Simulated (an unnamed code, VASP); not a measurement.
# FeS2 (Marcasite) in two plane-wave programs

Wanted: the spread between two codes on one cell, functional and k mesh.

Program: the unnamed code. Level of theory: plane waves, with VASP 6.6.1 beside it; band structure at PBE, DFT+U. Results are calculated unless marked as measured.

The database entry behind the starting cell differs from later determinations by our own check (an axis about 0.6 % short against later determinations), so it need not match the best structure at ambient conditions.

In doubt: warnings of the run leave room for a lower electronic state, so energies may not be the lowest and differences between runs may mislead.

### 1. Set-up

The structure is orthorhombic, space group Pnnm (No. 58). The conventional cell has a = 4.440 Å, b = 5.390 Å, c = 3.370 Å, α = 90.00°, β = 90.00°, γ = 90.00°. Nearest to Fe lie 6 S at 2.21 to 2.24 Å. Nearest to S lie 3 Fe at 2.21 to 2.24 Å and 1 S at 2.25 Å. Farther neighbours and most contacts between anions are not listed.

### 2. The unnamed code: band structure, PBE, DFT+U

The unnamed code runs on its default PAW (the set named soft_2) files.

A single point gives forces, pressure and levels at one fixed geometry, so differences don't come from the geometry; what else differs is listed under the comparison.

Input file input.yaml:

```yaml
crystal:
  lattice:
    - [4.44, 0.0, 0.0]
    - [0.0, 5.39, 0.0]
    - [0.0, 0.0, 3.37]
  atoms:
    - { symbol: Fe, position: [0.0, 0.0, 0.0], spin: 3.0 }
    - { symbol: Fe, position: [0.5, 0.5, 0.5], spin: -3.0 }
    - { symbol: S, position: [0.203, 0.375, 0.0] }
    - { symbol: S, position: [0.297, 0.875, 0.5] }
    - { symbol: S, position: [0.797, 0.625, 0.0] }
    - { symbol: S, position: [0.703, 0.125, 0.5] }
hamiltonian:
  xc: pbe
  pseudopotentials: { kind: paw }
  hubbard: { sites: [{ species: Fe, l: d, u_eff: 5.0 }] }
magnetization:
  spin_polarized: true
kpoints:
  mp_grid: { grid: [4, 4, 4] }
  band_path:
    path:
      - [0.0, 0.0, 0.0]
      - [0.0, 0.0, 0.18182]
      - [0.0, 0.0, 0.40909]
      - [0.09091, 0.0, 0.5]
      - [0.31818, 0.0, 0.5]
      - [0.5, 0.0, 0.5]
      - [0.5, 0.0, 0.27273]
      - [0.5, 0.0, 0.04545]
      - [0.36364, 0.0, 0.0]
      - [0.13636, 0.0, 0.0]
      - [0.0, 0.04545, 0.0]
      - [0.0, 0.27273, 0.0]
      - [0.0, 0.5, 0.0]
      - [0.0, 0.5, 0.18182]
      - [0.0, 0.5, 0.40909]
      - [0.04545, 0.5, 0.5]
      - [0.27273, 0.5, 0.5]
      - [0.5, 0.5, 0.5]
      - [0.5, 0.5, 0.31818]
      - [0.5, 0.5, 0.09091]
      - [0.40909, 0.5, 0.0]
      - [0.18182, 0.5, 0.0]
      - [0.5, 0.0, 0.0]
      - [0.5, 0.22727, 0.0]
      - [0.5, 0.45455, 0.0]
      - [0.0, 0.36364, 0.5]
      - [0.0, 0.13636, 0.5]
      - [0.5, 0.04545, 0.5]
      - [0.5, 0.27273, 0.5]
      - [0.5, 0.5, 0.5]
    npoints: 1
scf:
  occupations: { method: gaussian, width: 0.01 }
  n_extra_bands: 14
output:
  forces: true
  stress: true
  eigenvalues: true
```

Run with:

```console
$ dft run input.yaml --threads 4 --pin off --max-ram 9216MiB --backend cpu --events-out ev --progress --plain --runs-dir out
```

Numbers of over 12 decimals in the logs are rounded to 6 here.

Log:

```text
Fe: projections on atomic orbitals take those of the free atom [Ne] 3s2 3p6 3d6 4s2, of charge +0.00 (hamiltonian.pseudopotentials.projection_atoms); the dataset's partial waves leave at most 1.1e-6 of an orbital's norm unspanned inside its sphere
S: projections on atomic orbitals take those of the free atom [Ne] 3s2 3p4, of charge +0.00 (hamiltonian.pseudopotentials.projection_atoms); the dataset's partial waves leave at most 1.6e-7 of an orbital's norm unspanned inside its sphere
scf.n_extra_bands = 14 over 28 filled bands (N_el = 56.0): the run solves 42 bands
Engine: dft, x86_64-unknown-linux-gnu
Pseudopotentials: kind: paw
Pseudopotential: Fe, paw, valence charge 16, recommended cutoff 420 eV (normal), Fe.paw
Pseudopotential: S, paw, valence charge 6, recommended cutoff 420 eV (normal), S.paw
Functional definition: PBE
  parameter kappa = 0.804
  parameter beta = 0.066725
  exchange = pbe_x(kappa = kappa, mu = beta*pi^2/3)
  correlation = pbe_c(beta = beta)
Crystal: 6 atoms, lattice volume = 80.649 Å³
Basis set: ecut = 420 eV, 1587 PW (Γ), exchange–correlation on 60×80×48 points (8 copies of the dense FFT grid, shifted against one another)
Bands: 42, of which v1, the nominal top of the filled ones, is band 28 counted from 1 (27 counted from 0)
Symmetry: 4 space group operations
Space group: P2/m (ITA 10), of the structure as read, at distance tolerance 4.3e-5 Å
Magnetic group: BNS 58.397 (UNI 495), of the structure as read, at distance tolerance 4.3e-5 Å
k-points: 30 of 64
Non-local potential: Fe, projectors of the file, l = 0: 3, l = 1: 2, l = 2: 3, l = 3: 1
Non-local potential: S, projectors of the file, l = 0: 2, l = 1: 2, l = 2: 2
PAW form: soft (Blöchl's): semilocal exchange-correlation on the pseudo side does not see the compensation charge
PAW one-centre angular grid: Fe, 590 points (default); XC on 64 Gauss nodes
PAW one-centre angular grid: S, 110 points (default); XC on 64 Gauss nodes
Initial density: superposition of atomic densities (chi_scale 0.1, normalization cell, long waves kept (reshape's long-wave potential 0.00 eV rms))
Starting moments: Σ|m| = 6 μB on 2 of 6 sites
Starting magnetic order: altermagnet, d-wave, planar spin-momentum locking; spin-degenerate planes through Γ normal to [0 1 0], [1 0 0] of the run's lattice
Initial wavefunctions: pseudopotential atomic-orbital guess
Functional: x = pbe(κ = 0.804, μ = 0.219515), c = pbe(β = 0.066725)
SCF iter   1: F=—  HF=-12563.552589 eV  |F-HF|=—  |Δ(HF+E_count)|=         —  Δρ=6.14e-2 (↑6.14e-2 ↓6.13e-2)  dr2=1.34e1  dr2_m=6.19e-1  M=0.000 μB ∫|m|=4.925 μB  β_m=0.30  ethr=3.10e-3  ⟨swp⟩=6.0  Hψ=10583  notcnv=0  defer=56
preconditioner: auto → Kerker (q_TF=auto, 2.567 Å⁻¹)  [metal: Δε(μ)=0.004 eV  Ē_g=11.686 eV  σ=0.010 eV  W_gap=0.22  n_scr=20 (ndim 8)  ℏωp=26.2 eV  f_vac=0.000  D(μ)=16.18/eV (n_scr^D=296)]
spin=Collinear: Kerker preconditioning applied to the charge; magnetization (m = ρ↑ − ρ↓) channel mixes plain (no charge-response kernel on spin).
SCF iter   2: F=—  HF=-12562.746896 eV  |F-HF|=—  |Δ(HF+E_count)|=   8.06e-1  Δρ=3.26e-2 (↑3.26e-2 ↓3.26e-2)  dr2=1.57e0  dr2_m=1.38e-1  M=0.000 μB ∫|m|=5.884 μB  β_m=1.00  ethr=3.10e-3  ⟨swp⟩=3.0  Hψ=5201  notcnv=0  defer=450
preconditioner: auto → Resta (q_TF=auto, 2.567 Å⁻¹)  ε∞=6.1  [insulator: Δε(μ)=0.014 eV  Ē_g=11.590 eV  σ=0.010 eV  W_gap=0.68  n_scr=20 (ndim 8)  ℏωp=26.2 eV  f_vac=0.000  D(μ)=2.18/eV (n_scr^D=14)  ε∞_Penn≈6.1]
spin=Collinear: Resta preconditioning applied to the charge; magnetization (m = ρ↑ − ρ↓) channel mixes plain (no charge-response kernel on spin).
SCF iter   3: F=—  HF=-12562.767049 eV  |F-HF|=—  |Δ(HF+E_count)|=   2.02e-2  Δρ=1.95e-2 (↑1.95e-2 ↓1.95e-2)  dr2=1.01e0  dr2_m=1.85e-2  M=0.001 μB ∫|m|=5.885 μB  β_m=0.30  ethr=2.79e-3  ⟨swp⟩=2.3  Hψ=3612  notcnv=0  defer=450
SCF iter   4: F=—  HF=-12562.783461 eV  |F-HF|=—  |Δ(HF+E_count)|=   1.64e-2  Δρ=1.24e-2 (↑1.24e-2 ↓1.18e-2)  dr2=1.44e-1  dr2_m=7.94e-2  M=-0.006 μB ∫|m|=6.188 μB  β_m=1.00  ethr=1.81e-3  ⟨swp⟩=2.3  Hψ=3743  notcnv=0  defer=450
SCF iter   5: F=—  HF=-12562.929594 eV  |F-HF|=—  |Δ(HF+E_count)|=   1.46e-1  Δρ=5.73e-3 (↑5.73e-3 ↓5.42e-3)  dr2=2.89e-2  dr2_m=1.01e-2  M=-0.000 μB ∫|m|=6.151 μB  β_m=0.30  ethr=2.58e-4  ⟨swp⟩=2.0  Hψ=3293  notcnv=0  defer=450
SCF iter   6: F=—  HF=-12563.128317 eV  |F-HF|=—  |Δ(HF+E_count)|=   1.99e-1  Δρ=6.04e-3 (↑4.46e-3 ↓6.04e-3)  dr2=1.39e-2  dr2_m=1.68e-2  M=0.000 μB ∫|m|=6.115 μB  β_m=0.30  ethr=5.16e-5  ⟨swp⟩=2.5  Hψ=4231  notcnv=0  defer=450
Mixer restart at iter 6: flushing history
spin-set hold released at iteration 6 (site moments contracting): the magnetisation degrees of freedom join the quasi-Newton model from the next iteration; the mixer history was flushed
SCF iter   7: F=—  HF=-12563.265227 eV  |F-HF|=—  |Δ(HF+E_count)|=   1.37e-1  Δρ=6.30e-3 (↑6.30e-3 ↓4.92e-3)  dr2=1.67e-2  dr2_m=1.76e-2  M=0.000 μB ∫|m|=6.092 μB  β_m=0.65  ethr=2.49e-5  ⟨swp⟩=2.5  Hψ=3365  notcnv=0  defer=448
SCF iter   8: F=—  HF=-12563.511087 eV  |F-HF|=—  |Δ(HF+E_count)|=   2.46e-1  Δρ=1.44e-2 (↑7.74e-3 ↓1.44e-2)  dr2=3.63e-1  dr2_m=1.81e-2  M=-0.000 μB ∫|m|=6.029 μB  β_m=0.26  ethr=2.49e-5  ⟨swp⟩=3.3  Hψ=5039  notcnv=0  defer=448  recentre
[...]
SCF iter   7: F=-12564.323432 eV  HF=-12564.323432 eV  |F-HF|=3.31e-8  |Δ(HF+E_count)|=  5.64e-11  Δρ=4.90e-6 (↑4.90e-6 ↓2.91e-6)  dr2=3.42e-8  dr2_m=1.62e-9  M=-2.000 μB ∫|m|=2.592 μB  ethr=6.08e-11  ⟨swp⟩=1.0  Hψ=7091  notcnv=0
SCF 4 converged in 7 iterations: F = -12564.323432 eV  dr2 = 3.42e-8
  greatest PAW one-centre occupation: 1.003 electrons in one spin orbital (limit 2), on the Fe atom at site 1 (counted from 0), in its partial waves of l = 1
iter 1 solved again at ethr=1.14e-10 eV; its pass at ethr=1.79e-6 eV (dr2=6.39e-8 eV) is discarded
SCF iter   1: F=—  HF=-12563.805970 eV  |F-HF|=—  |Δ(HF+E_count)|=         —  Δρ=5.26e-6 (↑5.17e-6 ↓5.26e-6)  dr2=7.70e-8  dr2_m=3.05e-10  M=0.031 μB ∫|m|=4.887 μB  ethr=1.14e-10  ⟨swp⟩=1.0  Hψ=26221  notcnv=0
spin=Collinear: Resta preconditioning applied to the charge; magnetization (m = ρ↑ − ρ↓) channel mixes plain (no charge-response kernel on spin).
SCF iter   2: F=—  HF=-12563.717167 eV  |F-HF|=—  |Δ(HF+E_count)|=   8.88e-2  Δρ=2.05e-2 (↑1.91e-2 ↓2.05e-2)  dr2=1.23e0  dr2_m=6.06e-3  M=-0.021 μB ∫|m|=6.171 μB  ethr=1.79e-6  ⟨swp⟩=1.0  Hψ=14592  notcnv=0
SCF iter   3: F=—  HF=-12563.538476 eV  |F-HF|=—  |Δ(HF+E_count)|=   1.79e-1  Δρ=5.10e-3 (↑3.74e-3 ↓5.10e-3)  dr2=4.53e-2  dr2_m=2.60e-3  M=-0.031 μB ∫|m|=6.435 μB  ethr=2.25e-6  ⟨swp⟩=1.0  Hψ=9999  notcnv=0
an SCF towards Hund's moment on open shells that bore less, with the run's symmetry operations kept, reached no lower state that the run goes on to. This is no proof of a minimum
Symmetry: 2 space group operations
k-points: 36 of 64
iter 1 solved again at ethr=1.14e-10 eV; its pass at ethr=1.79e-6 eV (dr2=6.38e-8 eV) is discarded
SCF iter   1: F=—  HF=-12563.805970 eV  |F-HF|=—  |Δ(HF+E_count)|=         —  Δρ=5.26e-6 (↑5.17e-6 ↓5.26e-6)  dr2=7.70e-8  dr2_m=3.05e-10  M=0.031 μB ∫|m|=4.887 μB  ethr=1.14e-10  ⟨swp⟩=1.0  Hψ=31454  notcnv=0
spin=Collinear: Resta preconditioning applied to the charge; magnetization (m = ρ↑ − ρ↓) channel mixes plain (no charge-response kernel on spin).
SCF iter   2: F=—  HF=-12563.804463 eV  |F-HF|=—  |Δ(HF+E_count)|=   1.51e-3  Δρ=9.99e-4 (↑9.67e-4 ↓9.99e-4)  dr2=3.31e-3  dr2_m=2.23e-5  M=0.036 μB ∫|m|=4.886 μB  ethr=1.79e-6  ⟨swp⟩=1.0  Hψ=11289  notcnv=0
SCF iter   3: F=—  HF=-12563.805924 eV  |F-HF|=—  |Δ(HF+E_count)|=   1.46e-3  Δρ=1.80e-4 (↑1.80e-4 ↓1.63e-4)  dr2=9.19e-5  dr2_m=2.73e-6  M=-0.027 μB ∫|m|=4.921 μB  ethr=1.79e-6  ⟨swp⟩=1.0  Hψ=8200  notcnv=0
SCF iter   4: F=—  HF=-12563.806171 eV  |F-HF|=—  |Δ(HF+E_count)|=   2.46e-4  Δρ=5.38e-5 (↑5.29e-5 ↓5.38e-5)  dr2=8.01e-6  dr2_m=5.00e-7  M=-0.002 μB ∫|m|=4.927 μB  ethr=2.09e-7  ⟨swp⟩=1.0  Hψ=8273  notcnv=0
an SCF along what the orbitals of the run's state read of its open shells (or to have them read: on a GPU, or by another smearing), with 2 of the crystal's symmetry operations given up (36 k-points in place of 30), reached no lower state that the run goes on to. This is no proof of a minimum
WARN: an SCF from ferromagnetic starting moments (-3.00, -3.00, 0.00, 0.00, 0.00, 0.00 Bohr magnetons, atom by atom) was not made, by what the run has read of turns of its moments that order reads lower: the deck asks for what bars it, or types moments that do (magnetization.spin_polarized, in the input reference, names some of the keys), or the run goes by scf.lower_state_search: light, the default, which as a rule tries one only behind a close that has lost an order of both signs, or on which an open d or half-filled 4f shell of a PAW file has lost a moment that was set nearer to Hund's than to what is left; [rest of the remark cut]
NSCF: frozen V_eff on 30 k-points
SCF converged after 81 iterations
Magnetization: 0.0313 μB (28.0156 up, 27.9844 down)
Absolute magnetization: 4.8854 μB (∫|ρ↑−ρ↓|, with the PAW one-centre terms)
Spin contamination: 2.3093 ħ² per cell (⟨S²⟩ above its minimum at these occupations)
Per-site moments (μB) at R_I (Å): [(2.072566, 0.912905), (-2.043289, 0.912905), (-0.015881, 0.912905), (0.016001, 0.912905), (-0.015881, 0.912905), (0.016001, 0.912905)]
Free energy (F): -12563.805970 eV
Harris-Foulkes:  -12563.805970 eV  (|F-HF|=7.08e-8)
Internal energy: -12563.805849 eV  (E = F + TS)
E sigma→0 (E₀):  -12563.805910 eV
Entropy (-TS):   -0.000121 eV (-0.020 meV/atom)
Fermi energy:    13.498503 eV
--- Per-component energies (eV) ---
  E_band       = -493.508886
  E_kinetic    = 1146.835627
  E_local      = -6164.391234  (includes V_loc(G=0)·N_el)
  E_nonlocal   = 559.260056
  E_hartree    = 2635.686234
  E_xc         = -630.274525
  E_vxc        = -661.881779  (∫ρ·V_xc dr)
  E_hubbard    = 5.369968  (on-site DFT+U / exact-exchange correction)
  E_vhub       = -23.308454  (the Hubbard potential's part of the band-sum identity)
  E_paw        = -5137.150727  (= ΣΔE_a)
  E_vpaw       = -621.417474  (= ΣTr[D̂ρ^β])
  E_aug_tail   = 0.001663  (compensation charges beyond the density's cutoff)
  E_ewald      = -4979.142911
  E_smearing   = -0.000121  (= −TS)
  E_closure    = -0.000000  (closes the sum)
  Σ components = -12563.805970   (vs F -12563.805970, Δ=0.00e0)
--- Forces (eV/Å), atoms counted from 1 ---
  atom   1  Fe     0.00000000    -0.00000000     0.00000000
  atom   2  Fe     0.00000000     0.00000000     0.00000000
  atom   3  S     -1.84698185     0.50638801     0.00000000
  atom   4  S      1.87619759     0.49391493     0.00000000
  atom   5  S      1.84698185    -0.50638801    -0.00000000
  atom   6  S     -1.87619759    -0.49391493    -0.00000000
  max |Σ_I F_I| component: 2.22e-16 eV/Å
--- Stress (GPa, compression-positive) ---
       24.451386       0.062224      -0.000000
        0.062197      20.145575       0.000000
       -0.000000       0.000000      29.179877
  P = ⅓ Tr σ = 24.5923 GPa (245.923 kbar)
--- Band table (eV; the first three rows and the last of 60) ---
  k-point 0 ↑: bands = [... 24 lower, 10.7814, 11.3264, 11.3669, 13.4569, 13.9864, 14.8223, 15.0161, 15.5056, ... 10 higher]
  k-point 1 ↑: bands = [... 24 lower, 10.2489, 10.5843, 11.2289, 13.4276, 13.6678, 14.1705, 15.2196, 15.8384, ... 10 higher]
  k-point 2 ↑: bands = [... 24 lower, 10.2991, 10.8936, 11.0192, 12.3663, 13.4647, 14.2989, 14.6801, 15.5602, ... 10 higher]
  k-point 29 ↓: bands = [... 24 lower, 10.4663, 10.5253, 11.4174, 13.8280, 13.9604, 14.2304, 14.3498, 15.8486, ... 10 higher]
Occupation matrices written to <dir>
```

Run time: 59 s. Hardware: 4 threads of AMD EPYC 9R14 (Zen 4), shared host; peak memory 1 GiB; 3.6 min of CPU time.

(Part 1 of 2 ends here.)

[Lines on the potential files, build, host, timing and source positions are cut from VASP's logs without a mark.]

[Logs are printed without paths, hosts, clocks, repeated set-up lines and the standing remarks that a program may print on its own settings, such as how far it seeks lower states.]

[Hosts, paths, dates, database ids (printed as entryN), source tags and the programs' standing remarks are cut or masked in the printed files.]
